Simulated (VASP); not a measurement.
# B18HN18 (a cell with a defect) in VASP: a series of runs

Runs on B18HN18 (a cell with a defect). Level: PBE. Tasks: single point.

All numbers are computed with VASP 6.6.1; they aren't measurements. Logs are shortened: lines on timing, memory, paths and dates and some standing lists are left out, and cuts for length are marked.

## 1. The cell of the first run

The cell holds a defect, 37 atoms: a = 7.465 Å, b = 7.465 Å, c = 6.495 Å, α = 90.00°, β = 90.00°, γ = 120.00°.

## 2. Single point, PBE, collinear spin

The input, INCAR:

```
SYSTEM = B18HN18
ALGO = Normal ; EDIFF = 1E-6
ENCUT = 520 ; GGA = PE
GGA_COMPAT = .False. ; ISIF = 2
ISMEAR = -1 ; ISPIN = 2
LASPH = .True. ; LCHARG = .False.
LORBIT = 11 ; LREAL = Auto
LWAVE = .False. ; MAGMOM = 0 0 0 0 0 0 0 0 0 0 0 0 0 0 0 0 0 0 0 0 0 0 0 0 0 0 0.01 0.03 0 0.01 0 0 0.03 0 0.02 0.03 0.66
NBANDS = 100 ; NELM = 200
NUPDOWN = 1.0 ; PREC = Accurate
SIGMA = 0.01
```

The input, KPOINTS:

```
Automatic mesh
0
Gamma
  1 1 1
  0.25 0.25 0.25
```

The input, POSCAR:

```
B18HN18
1.0
    7.4650312800      0.0000000000      0.0000000000
   -3.7325156400      6.4649067300      0.0000000000
    0.0000000000      0.0000000000      6.4954828800
B N H
18 18 1
Direct
    0.1082774489      0.2220174335      0.2455390969
    0.2182205553      0.1067192504      0.7526950791
    0.1081484762      0.5554253371      0.2476590316
    0.2182392919      0.4399464863      0.7569452635
    0.1085829203      0.8889170780      0.2400900793
    0.2182307088      0.7733058200      0.7524191950
    0.4413210674      0.2215965458      0.2406242967
    0.5517570837      0.1068174730      0.7529353999
    0.4412881021      0.5551458281      0.2373227716
    0.5515569656      0.4398122229      0.7633660332
    0.4415132087      0.8885891537      0.2435006033
    0.5515453317      0.7735319640      0.7615515415
    0.7747485451      0.2220325923      0.2475888290
    0.8851089952      0.1069373510      0.7574673186
    0.7747290163      0.5553995054      0.2374493211
    0.8852220576      0.4398549150      0.7597453632
    0.7751087903      0.8890449994      0.2363114534
    0.8849759688      0.7733302596      0.7628077991
    0.1075792852      0.2174473753      0.7544906346
    0.2189704519      0.1113016831      0.2433270981
    0.1077317414      0.5508520306      0.7543417619
    0.2189741989      0.4446771036      0.2467636401
    0.1073221153      0.8839777956      0.7524330508
    0.2189572272      0.7778672160      0.2457398518
    0.4409367671      0.2175974161      0.7530871977
    0.5522828674      0.1110899244      0.2458705580
    0.4404284465      0.5504906952      0.7649354316
    0.5514814624      0.4434265056      0.2300409419
    0.4409560811      0.8841417578      0.7523517636
    0.5520974894      0.7780961443      0.2353423184
    0.7742300060      0.2174413427      0.7548918365
    0.8856484887      0.1113344755      0.2462030968
    0.7747057122      0.5500642389      0.7713555855
    0.8853633811      0.4447652720      0.2482188053
    0.7745037022      0.8848805155      0.7662289459
    0.8866755365      0.7787682344      0.2295021059
    0.6826605767      0.6551505191      0.4989271868
```

Potentials or basis: VASP PAW PBE potentials, release 64 (B, N, H).

The run is started by

```
cat potpaw_PBE.64/B/POTCAR potpaw_PBE.64/N/POTCAR potpaw_PBE.64/H/POTCAR > POTCAR
mpirun -np 1 vasp_std > vasp.out
```

OUTCAR:

```text
SYSTEM = B18HN18
   EDIFF = 1E-6
   ENCUT = 520
   GGA = PE
   ISIF = 2
   ISMEAR = -1
   ISPIN = 2
   LASPH = .True.
   LORBIT = 11
   LREAL = Auto
   NELM = 200
   NUPDOWN = 1.0
   PREC = Accurate

 ion  position               nearest neighbor table
   1  0.108  0.222  0.246-  20 1.43  32 1.44  22 1.44
   2  0.218  0.107  0.753-  19 1.43  25 1.44  23 1.44
   3  0.108  0.555  0.248-  22 1.43  24 1.44  34 1.44
   4  0.218  0.440  0.757-  21 1.43  27 1.44  19 1.44
   5  0.109  0.889  0.240-  24 1.43  36 1.44  20 1.44
   6  0.218  0.773  0.752-  23 1.43  21 1.44  29 1.44
[... 28 lines left out ...]
  35  0.775  0.885  0.766-  18 1.44  14 1.44  12 1.44
  36  0.887  0.779  0.230-  17 1.43   5 1.44  15 1.44
  37  0.683  0.655  0.499-

  LATTYP: Found a hexagonal cell.
 ALAT       =     7.4650312800
 C/A-ratio  =     0.8701213212

  Lattice vectors:

 A1 = (   7.4650312800,   0.0000000000,   0.0000000000)
 A2 = (  -3.7325156400,   6.4649067300,   0.0000000000)
 A3 = (   0.0000000000,   0.0000000000,   6.4954828800)

Analysis of symmetry for initial positions (statically):
=====================================================================
 Subroutine PRICEL returns:
 Original cell was already a primitive cell.

 Routine SETGRP: Setting up the symmetry group for a
 hexagonal supercell.

 Subroutine GETGRP returns: Found  1 space group operations
 (whereof  1 operations were pure point group operations)
 out of a pool of 24 trial point group operations.

The static configuration has the point symmetry C_1 .

Analysis of symmetry for dynamics (positions and initial velocities):
=====================================================================
 Subroutine PRICEL returns:
 Original cell was already a primitive cell.

 Routine SETGRP: Setting up the symmetry group for a
 hexagonal supercell.

 Subroutine GETGRP returns: Found  1 space group operations
 (whereof  1 operations were pure point group operations)
 out of a pool of 24 trial point group operations.

The dynamic configuration has the point symmetry C_1 .

Analysis of structural, dynamic, and magnetic symmetry:
=====================================================================
 Subroutine PRICEL returns:
 Original cell was already a primitive cell.

 Routine SETGRP: Setting up the symmetry group for a
 hexagonal supercell.
[... 191 lines left out ...]
   NGX = 27   NGY = 27   NGZ = 25

 number of electron     144.9999998 magnetization       0.9999959

 Free energy of the ion-electron system (eV)
  ---------------------------------------------------
  ext. energy  EPLUGINS =         0.00000000
  ---------------------------------------------------
  free energy    TOTEN  =      -316.88145825 eV

  energy without entropy =     -316.88145825  energy(sigma->0) =     -316.88145825

 E-fermi :   2.6478     XC(G=0): -10.3257

 val. band max:        3.5839598145   @ k =  -0.2500   0.5000   0.2500
 cond. band min:       5.8943822205   @ k =  -0.2500   0.5000   0.2500
 fundamental gap:      2.3104224060
 Fermi energy:         3.8233892621

 spin component 1

 k-point     1 :       0.2500    0.2500    0.2500
  band No.  band energies     occupation
      1     -14.9308      1.00000
      2     -14.6752      1.00000
      3     -14.4213      1.00000
      4     -14.3809      1.00000
      5     -14.1732      1.00000
      6     -14.1550      1.00000
[... 511 lines left out ...]
     83       9.2593      0.00000
     84       9.5640      0.00000
 Fermi energy:         2.6477859113

 spin component 2

 k-point     1 :       0.2500    0.2500    0.2500
  band No.  band energies     occupation
      1     -14.9122      1.00000
      2     -14.6604      1.00000
      3     -14.3952      1.00000
      4     -14.3733      1.00000
      5     -14.1510      1.00000
      6     -14.1476      1.00000
[... 511 lines left out ...]
     83       9.2817      0.00000
     84       9.6141      0.00000
 [bands above 84 left out]

------------------------ aborting loop because EDIFF is reached ----------------------------------------

  FORCE on cell =-STRESS in cart. coord.  units (eV):
  Direction    XX          YY          ZZ          XY          YZ          ZX
  --------------------------------------------------------------------------------------
  -------------------------------------------------------------------------------------
  Total       23.2566124     22.1648195     10.4909605     -1.0359930     -0.0945132      0.0460408
  in kB      118.8643720    113.2842264     53.6192204     -5.2949527     -0.4830563      0.2353141
  external PRESSURE =      95.2559396 kB  Pullay stress =       0.0000000 kB

 VOLUME and BASIS-vectors are now :
 -----------------------------------------------------------------------------
  energy-cutoff  :      520.00
  volume of cell :      313.48
      direct lattice vectors                 reciprocal lattice vectors
     7.465031280  0.000000000  0.000000000     0.133957912  0.077340636  0.000000000
    -3.732515640  6.464906730  0.000000000     0.000000000  0.154681273  0.000000000
     0.000000000  0.000000000  6.495482880     0.000000000  0.000000000  0.153953142

 POSITION                                       TOTAL-FORCE (eV/Angst)
 -----------------------------------------------------------------------------------
     -0.02039      1.43532      1.59490        -0.177772      0.106212      0.020276
      1.23069      0.68993      4.88912         0.183625     -0.108103     -0.016235
     -1.26580      3.59077      1.60866        -0.193288      0.097510     -0.000752
     -0.01294      2.84421      4.91673         0.177124     -0.089100     -0.009426
     -2.50732      5.74677      1.55950        -0.178251      0.094252      0.011266
     -1.25728      4.99935      4.88733         0.193169     -0.097826      0.006469
[... 29 lines left out ...]
      3.71230      5.03466      1.49073         0.214888     -0.104605     -0.017408
      2.65072      4.23549      3.24077         0.012610     -0.006436      0.007604
 -----------------------------------------------------------------------------------
    total drift:                               -0.002258      0.002044      0.003083

  FREE ENERGIE OF THE ION-ELECTRON SYSTEM (eV)
  ---------------------------------------------------
  free  energy   TOTEN  =      -316.8814582510 eV

  energy  without entropy=     -316.8814582510  energy(sigma->0) =     -316.88145825

 total charge

# of ion       s       p       d       tot
------------------------------------------
    1        0.757   1.448   0.000   2.205
    2        0.757   1.447   0.000   2.204
    3        0.757   1.447   0.000   2.204
    4        0.758   1.452   0.000   2.210
    5        0.758   1.454   0.000   2.212
    6        0.757   1.448   0.000   2.205
[... 29 lines left out ...]
   36        1.234   2.803   0.000   4.037
   37        0.429   0.007   0.000   0.436
--------------------------------------------------
tot         36.222  76.611   0.000 112.833

 magnetization (x)

# of ion       s       p       d       tot
------------------------------------------
    1        0.000   0.001   0.000   0.001
    2        0.000   0.001   0.000   0.001
    3        0.000   0.001   0.000   0.001
    4        0.000   0.005   0.000   0.005
    5        0.000   0.007   0.000   0.008
    6        0.000   0.001   0.000   0.001
[... 29 lines left out ...]
   36        0.004   0.033   0.000   0.037
   37        0.343   0.001   0.000   0.344
--------------------------------------------------
tot          0.364   0.179   0.000   0.543
```

Run time: 5.8 min. Hardware: 1 thread of Intel Xeon 6975P-C (Granite Rapids), shared host; peak memory 0.63 GiB.

What came out:

| Item | Value |
| --- | --- |
| Free energy | -316.8815 eV |
| Pressure | 9.5 GPa |
| Largest force | 0.254 eV/Å |
| Net moment | 1.00 μB per cell |
| Site moments | B +0.00, +0.01, -0.00, -0.01 (each value once); N +0.00, -0.00, +0.02, +0.03, +0.01, +0.04 (each value once); H +0.34 μB |
| Valence electrons inside the program's atomic spheres | B 2.21, 2.20, 2.19 (each value once); N 4.04; H 0.44 |

Forces on the atoms (eV/Å):
```
B   -0.178  0.106  0.020
B    0.184 -0.108 -0.016
B   -0.193  0.098 -0.001
B    0.177 -0.089 -0.009
B   -0.178  0.094  0.011
B    0.193 -0.098  0.006
B   -0.163  0.095 -0.007
B    0.175 -0.108  0.005
B   -0.185  0.100 -0.026
B    0.185 -0.100 -0.005
B   -0.195  0.110  0.006
B    0.185 -0.119  0.003
B   -0.179  0.106 -0.003
B    0.167 -0.106  0.006
B   -0.186  0.111 -0.021
B    0.189 -0.103 -0.019
B   -0.204  0.109  0.015
B    0.175 -0.103  0.000
N   -0.168  0.108 -0.016
N    0.165 -0.107  0.011
N   -0.183  0.093  0.008
N    0.183 -0.110  0.004
N   -0.183  0.109 -0.012
N    0.188 -0.094 -0.002
N   -0.176  0.082 -0.007
N    0.170 -0.095  0.002
N   -0.210  0.142 -0.009
N    0.163 -0.090  0.029
N   -0.197  0.101 -0.009
N    0.206 -0.116  0.026
N   -0.172  0.095 -0.001
N    0.171 -0.113 -0.003
N   -0.155  0.109  0.010
N    0.192 -0.099  0.022
N   -0.190  0.100 -0.009
N    0.215 -0.105 -0.017
H    0.013 -0.006  0.008
```

Caveat: the k points lie up to 0.97 Å⁻¹ apart; the total moment is fixed, so each spin has its own Fermi level.

## 3. Single point, PBE

The input, INCAR:

```
PREC = Accurate
ENCUT = 520
EDIFF = 1E-6
ISMEAR = -1
SIGMA = 0.01
LREAL = Auto
LASPH = True
NELM = 120
ALGO = Normal
ISIF = 2
LWAVE = False
LCHARG = False
GGA = PE
NBANDS = 96
NELECT = 146.0
GGA_COMPAT = False
```

KPOINTS is that of step 2.

The input, POSCAR:

```
B18HN18
1.0
    7.4650312800      0.0000000000      0.0000000000
   -3.7325156400      6.4649067300      0.0000000000
    0.0000000000      0.0000000000      6.4954828800
B N H
18 18 1
Direct
    0.2632546339      0.2263189650      0.2465721224
    0.0596259450      0.0958301528      0.7665383917
    0.2633364498      0.5595059838      0.2455674242
    0.0597113626      0.4313576539      0.7513176603
    0.2626311752      0.8923997269      0.2479630891
    0.0604536135      0.7667917276      0.7680860826
    0.5968824464      0.2266040426      0.2473475844
    0.3934365913      0.0977497474      0.7675186113
    0.5973821945      0.5614036136      0.2271219904
    0.3950904111      0.4312778384      0.7663456423
    0.5966448442      0.8924646930      0.2258120031
    0.3961100786      0.7662248207      0.7546613686
    0.9297429916      0.2258788968      0.2445177717
    0.7247873134      0.0949941006      0.7540144575
    0.9296180632      0.5596761332      0.2466318563
    0.7244888068      0.4307975531      0.7680051033
    0.9280682832      0.8920444240      0.2269112285
    0.7300194883      0.7608338690      0.7022007577
   -0.0507511448      0.2087442335      0.7507831350
    0.3739337620      0.1152971003      0.2502776206
   -0.0512710318      0.5424047316      0.7565626899
    0.3742588032      0.4489684262      0.2427503896
   -0.0469586357      0.8776213234      0.7774436625
    0.3737687020      0.7819067175      0.2435393995
    0.2825358274      0.2082916361      0.7690549097
    0.7072761526      0.1154598250      0.2420739195
    0.2823828114      0.5418585521      0.7517792118
    0.7072027651      0.4492655689      0.2438956471
    0.2835034726      0.8753145616      0.7659641465
    0.7063953401      0.7831560781      0.2008732875
    0.6158210101      0.2076393452      0.7657122791
    1.0403307476      0.1150448152      0.2420793079
    0.6132955751      0.5378953085      0.7766209369
    1.0405372774      0.4487167598      0.2504152547
    0.6149853750      0.8762339871      0.7458332336
    1.0399613355      0.7820743920      0.2442435812
    0.7443158609      0.7459824560      0.5195661450
```

Potentials or basis: VASP PAW PBE potentials, release 64 (B, N, H).

The run is started by

```
cat potpaw_PBE.64/B/POTCAR potpaw_PBE.64/N/POTCAR potpaw_PBE.64/H/POTCAR > POTCAR
mpirun -np 1 vasp_std > vasp.out
```

It took 6.2 min on 1 thread of AMD EPYC 9R14 (Zen 4), shared host; peak memory 0.39 GiB.

Results (log left out):

```
Free energy   : -313.3059 eV
Largest force : 0.292 eV/Å
```

Forces on the atoms (eV/Å):
```
B   -0.197  0.056  0.021
B    0.161 -0.083 -0.007
B   -0.182  0.092 -0.005
B    0.166 -0.089  0.018
B   -0.194  0.097 -0.012
B    0.157 -0.069  0.001
B   -0.195  0.116 -0.007
B    0.169 -0.114 -0.008
B   -0.186  0.086 -0.044
B    0.163 -0.110  0.014
B   -0.167  0.116  0.042
B    0.196 -0.129 -0.021
B   -0.183  0.117  0.017
B    0.240 -0.081 -0.004
B   -0.205  0.113  0.000
B    0.106 -0.138 -0.025
B   -0.173  0.114 -0.048
B    0.117 -0.032 -0.024
N   -0.157  0.052  0.018
N    0.180 -0.086  0.002
N   -0.144  0.102 -0.018
N    0.197 -0.055  0.006
N   -0.116  0.075 -0.013
N    0.186 -0.082 -0.038
N   -0.174  0.131  0.024
N    0.178 -0.113 -0.013
N   -0.147  0.093 -0.006
N    0.179 -0.098  0.012
N   -0.248  0.113 -0.011
N    0.174 -0.158  0.023
N   -0.230  0.181 -0.013
N    0.191 -0.091  0.014
N   -0.114  0.026  0.043
N    0.195 -0.119  0.000
N   -0.132  0.033  0.051
N    0.199 -0.102  0.011
H   -0.013  0.035  0.001
```

Levels at points of the mesh, in eV from the Fermi level:
| k point | band 69 | band 70 | band 71 | band 72 | band 73 | band 74 | band 75 | band 76 | band 77 | band 78 |
| --- | --- | --- | --- | --- | --- | --- | --- | --- | --- | --- |
| (0.25, 0.25, 0.25) | -2.25 | -2.14 | -1.92 | -1.76 | -0.32 | 2.76 | 2.91 | 3.03 | 3.68 | 3.81 |

Caveat: the k points lie up to 0.97 Å⁻¹ apart; the cell carries a net charge on a neutralising background, which shifts energy and pressure; the cell is charged against a uniform background, so pressure and absolute levels hang on convention.

## 4. Single point, PBE

The input, INCAR:

```
SYSTEM = B18HN18
PREC = Accurate ; ENCUT = 520
EDIFF = 1E-6 ; ISMEAR = -1
SIGMA = 0.01 ; LREAL = Auto
LASPH = .TRUE. ; NELM = 120
ALGO = Normal ; ISIF = 2
LWAVE = .FALSE. ; LCHARG = .TRUE.
GGA = PE ; LELF = .TRUE.
LVHAR = .TRUE. ; NBANDS = 96
NELECT = 144.0 ; GGA_COMPAT = .FALSE.
```

KPOINTS is that of step 3.

The input, POSCAR:

```
B18HN18
1.0
    7.4650312800      0.0000000000      0.0000000000
   -3.7325156400      6.4649067300      0.0000000000
    0.0000000000      0.0000000000      6.4954828800
B N H
18 18 1
Direct
    0.0960555908      0.2050914352      0.2418753200
    0.2355256970      0.1126523600      0.7500053637
    0.0949329383      0.5385256347      0.2450769295
    0.2347082147      0.4454698452      0.7529156939
    0.0961728529      0.8732489479      0.2400537464
    0.2347672443      0.7789826227      0.7529469464
    0.4280969525      0.2050767405      0.2396490036
    0.5692773239      0.1134559292      0.7529099977
    0.4244867042      0.5301340210      0.2497781966
    0.5692805916      0.4456333433      0.7522855637
    0.4246898413      0.8765557241      0.2505427279
    0.5695857993      0.7797434999      0.7639324268
    0.7627937848      0.2063912220      0.2460512990
    0.9026734758      0.1133063524      0.7530116067
    0.7627211874      0.5386979496      0.2450940183
    0.9020725531      0.4459461088      0.7501189811
    0.7708968165      0.8766725085      0.2525806057
    0.9026339036      0.7791226092      0.7525106432
    0.1248674762      0.2234224035      0.7503566848
    0.2064199323      0.0948746866      0.2403407151
    0.1247706161      0.5566737697      0.7513793955
    0.2061264356      0.4277033089      0.2434673494
    0.1248804248      0.8900576977      0.7498129223
    0.2063657813      0.7618521358      0.2425145334
    0.4581735672      0.2234401918      0.7500955803
    0.5394835082      0.0949347029      0.2428358336
    0.4582781410      0.5571019274      0.7562489334
    0.5397385828      0.4279675045      0.2426132174
    0.4583058361      0.8899079662      0.7573293766
    0.5393590269      0.7610982193      0.2907866951
    0.7914619745      0.2233569733      0.7516737539
    0.8733947838      0.0950049282      0.2459416843
    0.7914699974      0.5567452324      0.7507603499
    0.8730366567      0.4283325523      0.2464698976
    0.7916386965      0.8901303979      0.7572594818
    0.8732983990      0.7616318697      0.2435589515
    0.5357435628      0.7581544800      0.4524384183
```

The run is started by

```
cat potpaw_PBE.64/B/POTCAR potpaw_PBE.64/N/POTCAR potpaw_PBE.64/H/POTCAR > POTCAR
mpirun -np 1 vasp_std > vasp.out
```

Run time: 6.6 min. Hardware: 1 thread of AMD EPYC 9R14 (Zen 4), shared host; peak memory 0.39 GiB.

The run converged. Its results:

| Property | Result |
| --- | --- |
| Free energy | -323.1152 eV |
| Largest force | 0.268 eV/Å |

Forces in eV/Å, atoms in the order of the input:
```
B   -0.164  0.093 -0.033
B    0.192 -0.116  0.000
B   -0.189  0.142  0.001
B    0.176 -0.106 -0.001
B   -0.202  0.099  0.015
B    0.182 -0.106  0.005
B   -0.182  0.146  0.016
B    0.174 -0.117  0.005
B   -0.131  0.093  0.012
B    0.179 -0.119 -0.003
B   -0.140  0.099 -0.051
B    0.163 -0.108  0.007
B   -0.208  0.108 -0.001
B    0.169 -0.115  0.001
B   -0.168  0.102 -0.006
B    0.197 -0.120  0.001
B   -0.138  0.067  0.014
B    0.188 -0.109 -0.005
N   -0.184  0.110 -0.003
N    0.179 -0.101  0.000
N   -0.196  0.107 -0.011
N    0.168 -0.077 -0.008
N   -0.189  0.105  0.005
N    0.187 -0.159  0.008
N   -0.187  0.105  0.000
N    0.234 -0.093  0.027
N   -0.171  0.105  0.007
N    0.131 -0.155 -0.007
N   -0.188  0.101 -0.020
N    0.097 -0.050  0.017
N   -0.184  0.110 -0.005
N    0.168 -0.089 -0.017
N   -0.199  0.109  0.009
N    0.231 -0.134  0.003
N   -0.185  0.107  0.002
N    0.186 -0.035  0.003
H    0.002  0.003  0.014
```

Levels at points of the mesh, in eV from the Fermi level:
| k point | band 68 | band 69 | band 70 | band 71 | band 72 | band 73 | band 74 | band 75 | band 76 | band 77 |
| --- | --- | --- | --- | --- | --- | --- | --- | --- | --- | --- |
| (0.25, 0.25, 0.25) | -1.18 | -0.77 | -0.65 | -0.52 | -0.31 | 3.88 | 4.34 | 4.53 | 4.93 | 5.24 |

Caveat: the k points lie up to 0.97 Å⁻¹ apart; the cell carries a net charge on a neutralising background, which shifts energy and pressure; the cell is charged against a uniform background, so pressure and absolute levels hang on convention.
